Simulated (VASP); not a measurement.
Energy against volume of HgSe (zinc blende). All values below come from MS2 meta-GGA, VASP's PBE PAW potentials (set 64) (plane waves; VASP).

```json
[
 {"V (Å³/atom)": "27.470", "E (eV/atom)": "7.18011"},
 {"V (Å³/atom)": "28.347", "E (eV/atom)": "7.16564"},
 {"V (Å³/atom)": "29.223", "E (eV/atom)": "7.16107"},
 {"V (Å³/atom)": "30.100", "E (eV/atom)": "7.16471"},
 {"V (Å³/atom)": "30.977", "E (eV/atom)": "7.17526"}
]
```

Question: Fit a third-order Birch-Murnaghan equation of state.

Answer: 
The volume per atom comes out as 29.25 Å³/atom. The bulk modulus comes out as 499 kbar, the pressure derivative of the bulk modulus is 4.99 and the lattice constant a is 0.6162 nm.

Measured: bulk modulus 50.0 GPa (computed value off by -0.2 %), as given by Cormac Toher et al., Physical Review Materials (2017), arXiv:1611.05714; a 6.085 Å at 293 K (computed value off by +1.3 %), as given by Cardona et al., (2009), arXiv:0908.2634. The calculation is for a static lattice, while the measured bulk modulus, a hold thermal and zero-point effects, which are part of the difference.

The compound is HgSe in the zinc blende structure. It was relaxed first.
